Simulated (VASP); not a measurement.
# La2PI2 (P-3m1) in VASP: further runs

Runs on La2PI2. Level: PBEsol. Tasks: single point, relaxation of cell and atoms.

Everything below comes from runs of VASP 6.6.1. Logs are shortened: lines on timing, memory, paths and dates and some standing lists are left out, and cuts for length are marked.

### 1 The cell of the first run

It takes space group P-3m1 (No. 164, trigonal). The conventional cell has a = 4.272 Å, b = 4.272 Å, c = 10.967 Å, α = 90.00°, β = 90.00°, γ = 120.00°. I (site symmetry 3m) has 3 La at 3.25 Å and 9 I at 4.27 to 4.32 Å and 3 P at 4.46 Å within 4.5 Å. La (site symmetry 3m) has 3 P at 2.94 Å and 3 I at 3.25 Å and 3 La at 4.04 Å within 4.1 Å. Within 3.9 Å of P (site symmetry -3m) lie 6 La at 2.94 Å.

### 2 Single point, PBEsol

INCAR

```
SYSTEM = La2PI2
PREC = Accurate ; ENCUT = 520
EDIFF = 1E-6 ; ISMEAR = 0
SIGMA = 0.05 ; LREAL = .FALSE.
LASPH = .TRUE. ; NELM = 100
ALGO = Normal ; ISIF = 2
LWAVE = .FALSE. ; LCHARG = .FALSE.
GGA = PS ; NBANDS = 28
```

KPOINTS

```
Automatic mesh
0
G
  9 9 4
  0 0 0
```

POSCAR

```
La2PI2
1.0
    4.2723812465     -0.0000000028      0.0000000000
   -2.1361906208      3.6999906955      0.0000000000
    0.0000000000      0.0000000000     10.9672875348
I La P
2 2 1
Direct
    0.6666666667      0.3333333333      0.6615565517
    0.3333333333      0.6666666667      0.3384434483
    0.3333333333      0.6666666667      0.8538609824
    0.6666666667      0.3333333333      0.1461390176
    0.0000000000      0.0000000000      0.0000000000
```

Potentials or basis: VASP PAW PBE potentials, release 64 (I, La, P).

The run is started by

```console
> cat potpaw_PBE.64/I/POTCAR potpaw_PBE.64/La/POTCAR potpaw_PBE.64/P/POTCAR > POTCAR
> mpirun -np 1 vasp_std > vasp.out
```

OUTCAR:

```text
SYSTEM = La2PI2
   PREC = Accurate
   ENCUT = 520
   EDIFF = 1E-6
   ISMEAR = 0
   LREAL = .FALSE.
   LASPH = .TRUE.
   NELM = 100
   ISIF = 2
   GGA = PS

 ion  position               nearest neighbor table
   1  0.667  0.333  0.662-   3 3.25   3 3.25   3 3.25
   2  0.333  0.667  0.338-   4 3.25   4 3.25   4 3.25
   3  0.333  0.667  0.854-   5 2.94   5 2.94   5 2.94   1 3.25   1 3.25   1 3.25
   4  0.667  0.333  0.146-   5 2.94   5 2.94   5 2.94   2 3.25   2 3.25   2 3.25
   5  0.000  0.000  0.000-   3 2.94   4 2.94   3 2.94   4 2.94   4 2.94   3 2.94

  LATTYP: Found a hexagonal cell.
 ALAT       =     4.2723812465
 C/A-ratio  =     2.5670198660

  Lattice vectors:

 A1 = (   4.2723812465,  -0.0000000028,   0.0000000000)
 A2 = (  -2.1361906208,   3.6999906955,   0.0000000000)
 A3 = (   0.0000000000,   0.0000000000,  10.9672875348)

Analysis of symmetry for initial positions (statically):
=====================================================================
 Subroutine PRICEL returns:
 Original cell was already a primitive cell.

 Routine SETGRP: Setting up the symmetry group for a
 hexagonal supercell.

 Subroutine GETGRP returns: Found 12 space group operations
 (whereof 12 operations were pure point group operations)
 out of a pool of 24 trial point group operations.

The static configuration has the point symmetry D_3d.

Analysis of symmetry for dynamics (positions and initial velocities):
=====================================================================
 Subroutine PRICEL returns:
 Original cell was already a primitive cell.

 Routine SETGRP: Setting up the symmetry group for a
 hexagonal supercell.

 Subroutine GETGRP returns: Found 12 space group operations
 (whereof 12 operations were pure point group operations)
 out of a pool of 24 trial point group operations.

The dynamic configuration has the point symmetry D_3d.

 Subroutine INISYM returns: Found 12 space group operations
 (whereof 12 operations are pure point group operations),
 and found     1 'primitive' translations

----------------------------------------------------------------------------------------

                                     Primitive cell

  volume of cell :     173.3684

  direct lattice vectors                    reciprocal lattice vectors
     4.272381247 -0.000000003  0.000000000     0.234061509  0.135135475  0.000000000
    -2.136190621  3.699990695  0.000000000     0.000000000  0.270270950  0.000000000
     0.000000000  0.000000000 10.967287535     0.000000000  0.000000000  0.091180248

  length of vectors
     4.272381247  4.272381246 10.967287535     0.270270950  0.270270950  0.091180248

  position of ions in fractional coordinates (direct lattice)
     0.666666667  0.333333333  0.661556552
     0.333333333  0.666666667  0.338443448
     0.333333333  0.666666667  0.853860982
     0.666666667  0.333333333  0.146139018
     0.000000000  0.000000000  0.000000000

  ion indices of the primitive-cell ions
   primitive index   ion index
                 1           1
                 2           2
                 3           3
                 4           4
                 5           5

----------------------------------------------------------------------------------------

 KPOINTS: Automatic mesh

Automatic generation of k-mesh.
 Grid dimensions read from file:
 generate k-points for:    9    9    4

 Generating k-lattice:

  Cartesian coordinates                     Fractional coordinates (reciprocal lattice)
     0.026006834  0.015015053  0.000000000     0.111111111  0.000000000  0.000000000
     0.000000000  0.030030106  0.000000000     0.000000000  0.111111111  0.000000000
     0.000000000  0.000000000  0.022795062     0.000000000  0.000000000  0.250000000

  Length of vectors
     0.030030106  0.030030106  0.022795062

  Shift w.r.t. Gamma in fractional coordinates (k-lattice)
     0.000000000  0.000000000  0.000000000

 Subroutine IBZKPT returns following result:
 ===========================================

 Found     43 irreducible k-points:

 Following reciprocal coordinates:
            Coordinates               Weight
  0.000000  0.000000  0.000000      1.000000
  0.111111  0.000000  0.000000      6.000000
  0.222222  0.000000  0.000000      6.000000
  0.333333 -0.000000  0.000000      6.000000
  0.444444  0.000000  0.000000      6.000000
  0.111111  0.111111  0.000000      6.000000
[... 16 lines left out ...]
  0.222222  0.111111  0.250000     12.000000
 -0.111111  0.333333  0.250000     12.000000
 [... further k-points ...]
   k-points           NKPTS =     43   k-points in BZ     NKDIM =     43   number of bands    NBANDS=     28
   number of dos      NEDOS =    301   number of ions     NIONS =      5
   total plane-waves  NPLWV =  86016
   dimension x,y,z NGX =    32 NGY =   32 NGZ =   84
   dimension x,y,z NGXF=    64 NGYF=   64 NGZF=  168
   ions per type =               2   2   1
   NGX,Y,Z   is equivalent  to a cutoff of  12.45, 12.45, 12.73 a.u.
   NGXF,Y,Z  is equivalent  to a cutoff of  24.90, 24.90, 25.47 a.u.
 SYSTEM =  La2PI2
   PREC   = accura    normal or accurate (medium, high low for compatibility)
   ISTART =      0    job   : 0-new  1-cont  2-samecut
   ICHARG =      2    charge: 1-file 2-atom 10-const
   ISPIN  =      1    spin polarized calculation?
   LNONCOLLINEAR =      F non collinear calculations
   LSORBIT =      F    spin-orbit coupling
   LASPH  =      T    aspherical Exc in radial PAW
   ENCUT  =  520.0 eV  38.22 Ry    6.18 a.u.   7.94  7.94 20.39*2*pi/ulx,y,z
   NELM   =    100;   NELMIN=  2; NELMDL= -5     # of ELM steps
   EDIFF  = 0.1E-05   stopping-criterion for ELM
   LREAL  =      F    real-space projection
   EDIFFG = 0.1E-04   stopping-criterion for IOM
   NSW    =      0    number of steps for IOM
   IBRION =     -1    ionic relax: 0-MD 1-quasi-New 2-CG
   NFREE  =      0    steps in history (QN), initial steepest desc. (CG)
   ISIF   =      2    stress and relaxation
   ISYM   =      2    0-nonsym 1-usesym 2-fastsym
   POTIM  = 0.5000    time-step for ionic-motion
   TEBEG  =    0.0;   TEEND  =   0.0 temperature during run
   PSTRESS=    0.0 pullay stress
   NELECT =      41.0000    total number of electrons
   NUPDOWN=      -1.0000    fix difference up-down
   EMIN   =  10.00;   EMAX   =-10.00  energy-range for DOS
   EFERMI =   0.00;   METHOD = LEGACY
   ISMEAR =     0;   SIGMA  =   0.05  broadening in eV -4-tet -1-fermi 0-gaus
   EFERMI_NEDOS =   21; number of points for ismear=-14 and -15
   IALGO  =     38    algorithm
   IMIX   =      4    mixing-type and parameters
     AMIX     =   0.40;   BMIX     =  1.00
     AMIX_MAG =   1.60;   BMIX_MAG =  1.00
  volume/ion in A,a.u.               =      34.67       233.99
  Fermi-wavevector in a.u.,A,eV,Ry     =   1.012386  1.913132 13.944959  1.024926
  Thomas-Fermi vector in A             =   2.145492
   LORBIT       =      0    0 simple, 1 ext, 2 COOP (PROOUT), +10 PAW based schemes
   GGA     = PS    functional components
   LHFCALC =     F    Hartree Fock is set to
   AEXX    =    0.0000 exact exchange contribution
   IVDW    =     0    specifies the selected vdW correction
   LEPSILON=     F    determine dielectric tensor
   LRPA    =     F    only Hartree local field effects (RPA)
 non-spin polarized calculation
 Gauss-broadening in eV      SIGMA  =   0.05
  energy-cutoff  :      520.00
  volume of cell :      173.37
 maximum number of plane-waves:      4710
   NGX = 15   NGY = 15   NGZ = 41

 number of electron      40.9999997 magnetization

 Free energy of the ion-electron system (eV)
  ---------------------------------------------------
  ext. energy  EPLUGINS =         0.00000000
  ---------------------------------------------------
  free energy    TOTEN  =       -27.96570505 eV

  energy without entropy =      -27.96164939  energy(sigma->0) =      -27.96367722

 E-fermi :   5.9787     XC(G=0):  -9.0056

 val. band max:        5.9679372188   @ k =   0.2222   0.0000   0.2500
 cond. band min:       5.9898757720   @ k =   0.2222   0.0000   0.0000
 fundamental gap:      0.0219385533
 Fermi energy:         5.9786712188

 k-point     1 :       0.0000    0.0000    0.0000
  band No.  band energies     occupation
      1     -26.8131      2.00000
      2     -26.7682      2.00000
      3     -11.0206      2.00000
      4     -10.5664      2.00000
      5     -10.4083      2.00000
      6     -10.4083      2.00000
[... 20 lines left out ...]
     27       7.9146      0.00000
     28       7.9384      0.00000

 k-point     2 :       0.1111    0.0000    0.0000
  band No.  band energies     occupation
      1     -26.8082      2.00000
      2     -26.7657      2.00000
      3     -10.9888      2.00000
      4     -10.5966      2.00000
      5     -10.4427      2.00000
      6     -10.4275      2.00000
[... 20 lines left out ...]
     27       7.9189      0.00000
     28       7.9549      0.00000

 k-point     3 :       0.2222    0.0000    0.0000
  band No.  band energies     occupation
      1     -26.7952      2.00000
      2     -26.7597      2.00000
      3     -10.9130      2.00000
      4     -10.7159      2.00000
      5     -10.5858      2.00000
      6     -10.4709      2.00000
[... 20 lines left out ...]
     27       7.9031      0.00000
     28       7.9558      0.00000

 k-point     4 :       0.3333   -0.0000    0.0000
  band No.  band energies     occupation
      1     -26.7794      2.00000
      2     -26.7539      2.00000
      3     -10.9364      2.00000
      4     -10.8027      2.00000
      5     -10.6783      2.00000
      6     -10.5157      2.00000
[... 20 lines left out ...]
     27       7.9010      0.00000
     28       8.0012      0.00000

 k-point     5 :       0.4444    0.0000    0.0000
  band No.  band energies     occupation
      1     -26.7675      2.00000
      2     -26.7516      2.00000
      3     -11.0382      2.00000
      4     -10.8565      2.00000
      5     -10.6284      2.00000
      6     -10.5436      2.00000
[... 20 lines left out ...]
     27       7.9045      0.00000
     28       8.0204      0.00000

 k-point     6 :       0.1111    0.1111    0.0000
  band No.  band energies     occupation
      1     -26.7992      2.00000
      2     -26.7614      2.00000
      3     -10.9336      2.00000
      4     -10.6649      2.00000
      5     -10.5637      2.00000
      6     -10.4428      2.00000
[... 463 lines left out ...]
      5     -10.6278      2.00000
      6     -10.5436      2.00000
[... 20 lines left out ...]
     27       7.9068      0.00000
     28       8.0296      0.00000

 k-point    22 :       0.1111    0.1111    0.2500
  band No.  band energies     occupation
      1     -26.7992      2.00000
      2     -26.7614      2.00000
      3     -10.9327      2.00000
      4     -10.6663      2.00000
      5     -10.5632      2.00000
      6     -10.4428      2.00000
[... 20 lines left out ...]
     27       7.9133      0.00000
     28       7.9643      0.00000

 k-point    23 :       0.2222    0.1111    0.2500
  band No.  band energies     occupation
      1     -26.7847      2.00000
      2     -26.7556      2.00000
      3     -10.8833      2.00000
      4     -10.7781      2.00000
      5     -10.6733      2.00000
      6     -10.5086      2.00000
[... 20 lines left out ...]
     27       7.9054      0.00000
     28       7.9592      0.00000

 k-point    24 :      -0.1111    0.3333    0.2500
  band No.  band energies     occupation
      1     -26.7847      2.00000
      2     -26.7556      2.00000
      3     -10.8829      2.00000
      4     -10.7792      2.00000
      5     -10.6725      2.00000
      6     -10.5088      2.00000
[... 20 lines left out ...]
     27       7.9081      0.00000
     28       7.9817      0.00000

 [... further k-points ...]

------------------------ aborting loop because EDIFF is reached ----------------------------------------

  FORCE on cell =-STRESS in cart. coord.  units (eV):
  Direction    XX          YY          ZZ          XY          YZ          ZX
  --------------------------------------------------------------------------------------
  -------------------------------------------------------------------------------------
  Total       -0.0363652     -0.0363652     -0.0341703     -0.0000000      0.0000000      0.0000000
  in kB       -0.3360681     -0.3360681     -0.3157833     -0.0000000      0.0000000      0.0000000
  external PRESSURE =      -0.3293065 kB  Pullay stress =       0.0000000 kB

 VOLUME and BASIS-vectors are now :
 -----------------------------------------------------------------------------
  energy-cutoff  :      520.00
  volume of cell :      173.37
      direct lattice vectors                 reciprocal lattice vectors
     4.272381247 -0.000000003  0.000000000     0.234061509  0.135135475  0.000000000
    -2.136190621  3.699990695  0.000000000     0.000000000  0.270270950  0.000000000
     0.000000000  0.000000000 10.967287535     0.000000000  0.000000000  0.091180248

 POSITION                                       TOTAL-FORCE (eV/Angst)
 -----------------------------------------------------------------------------------
      2.13619      1.23333      7.25548         0.000000     -0.000000      0.000707
      0.00000      2.46666      3.71181        -0.000000     -0.000000     -0.000707
      0.00000      2.46666      9.36454         0.000000      0.000000      0.004176
      2.13619      1.23333      1.60275        -0.000000      0.000000     -0.004176
      0.00000      0.00000      0.00000         0.000000     -0.000000     -0.000000
 -----------------------------------------------------------------------------------
    total drift:                                0.000000      0.000000      0.000000

  FREE ENERGIE OF THE ION-ELECTRON SYSTEM (eV)
  ---------------------------------------------------
  free  energy   TOTEN  =       -27.9657050531 eV

  energy  without entropy=      -27.9616493873  energy(sigma->0) =      -27.96367722
```

Wall time 2.1 min (1 thread of Intel Xeon 6975P-C (Granite Rapids), shared host); peak memory 0.43 GiB.

What came out:

- Free energy: -27.9657 eV
- Pressure: 0.0 GPa
- Largest force: 0.004 eV/Å
- Band gap on the k mesh: zero (an odd number of electrons rules out a gap without spin polarisation)

Forces in eV/Å, atoms in the order of the input:
```
I    0.000  0.000  0.001
I    0.000  0.000 -0.001
La   0.000  0.000  0.004
La   0.000  0.000 -0.004
P    0.000  0.000  0.000
```

Caveat: the PAW data sets were made with another functional, which shifts forces and pressure a little; spin-orbit coupling is left out, which moves the levels of the heavy elements; an odd number of electrons without spin polarisation forces a metal; a magnetic or distorted state may lie lower.

### 3 Single point, PBEsol

INCAR

```
SYSTEM = La2PI2
PREC = Accurate
ENCUT = 520
EDIFF = 1E-7
ISMEAR = 0
SIGMA = 0.05
LREAL = Auto
LASPH = .TRUE.
NELM = 80
ALGO = Normal
ISIF = 2
LWAVE = .FALSE.
LCHARG = .TRUE.
GGA = PS
LELF = .TRUE.
LVHAR = .TRUE.
NBANDS = 98
```

KPOINTS

```
Automatic mesh
0
Gamma
  3 3 2
  0 0 0.5
```

POSCAR

```
La2PI2
1.0
    4.2723812416     -7.3999813910      0.0000000000
   -8.5447624929      0.0000000057      0.0000000000
    0.0000000000      0.0000000000    -10.9672875348
I La P
8 8 4
Direct
    0.3333333333      0.1666666667      0.3384434483
    0.8333333333      0.1666666667      0.3384434483
    0.3333333333      0.6666666667      0.3384434483
    0.8333333333      0.6666666667      0.3384434483
    0.1666666667      0.3333333333      0.6615565517
    0.6666666667      0.3333333333      0.6615565517
    0.1666666667      0.8333333333      0.6615565517
    0.6666666667      0.8333333333      0.6615565517
    0.1666666667      0.3333333333      0.1461390176
    0.6666666667      0.3333333333      0.1461390176
    0.1666666667      0.8333333333      0.1461390176
    0.6666666667      0.8333333333      0.1461390176
    0.3333333333      0.1666666667      0.8538609824
    0.8333333333      0.1666666667      0.8538609824
    0.3333333333      0.6666666667      0.8538609824
    0.8333333333      0.6666666667      0.8538609824
    0.0000000000      0.5000000000      0.0000000000
    0.5000000000      0.5000000000      0.0000000000
    0.0000000000      1.0000000000      0.0000000000
    0.5000000000      1.0000000000      0.0000000000
```

Potentials or basis: VASP PAW PBE potentials, release 64 (I, La, P).

The run is started by

```console
> cat potpaw_PBE.64/I/POTCAR potpaw_PBE.64/La/POTCAR potpaw_PBE.64/P/POTCAR > POTCAR
> mpirun -np 1 vasp_std > vasp.out
```

Run time: 8.9 min. Hardware: 1 thread of Intel Xeon 6975P-C (Granite Rapids), shared host; peak memory 0.78 GiB.

Results (log left out):

```
Free energy            : -111.7483 eV
Pressure               : 0.0 GPa
Largest force          : 0.017 eV/Å
Band gap on the k mesh : zero (bands 82 and 83 overlap by 0.93 eV)
```

Forces on the atoms (eV/Å):
```
I    0.000  0.000 -0.017
I    0.000  0.000 -0.017
I    0.000  0.000 -0.017
I    0.000  0.000 -0.017
I    0.000  0.000  0.017
I    0.000  0.000  0.017
I    0.000  0.000  0.017
I    0.000  0.000  0.017
La   0.000  0.000  0.015
La   0.000  0.000  0.015
La   0.000  0.000  0.015
La   0.000  0.000  0.015
La   0.000  0.000 -0.015
La   0.000  0.000 -0.015
La   0.000  0.000 -0.015
La   0.000  0.000 -0.015
P    0.000  0.000  0.000
P    0.000  0.000  0.000
P    0.000  0.000  0.000
P    0.000  0.000  0.000
```

Levels at points of the mesh, in eV from the Fermi level:
```csv
k point,band 79,band 80,band 81,band 82,band 83,band 84,band 85,band 86,band 87,band 88
"(0.00, 0.00, 0.25)",-1.77,-1.77,-0.72,-0.72,-0.72,0.84,0.88,0.88,1.29,1.29
```

Caveat: the PAW data sets were made with another functional, which shifts forces and pressure a little; spin-orbit coupling is left out, which moves the levels of the heavy elements.

(Part 1 of 2 ends here.)

The gap in the log of VASP goes by the Fermi energy; the results here count the filled bands.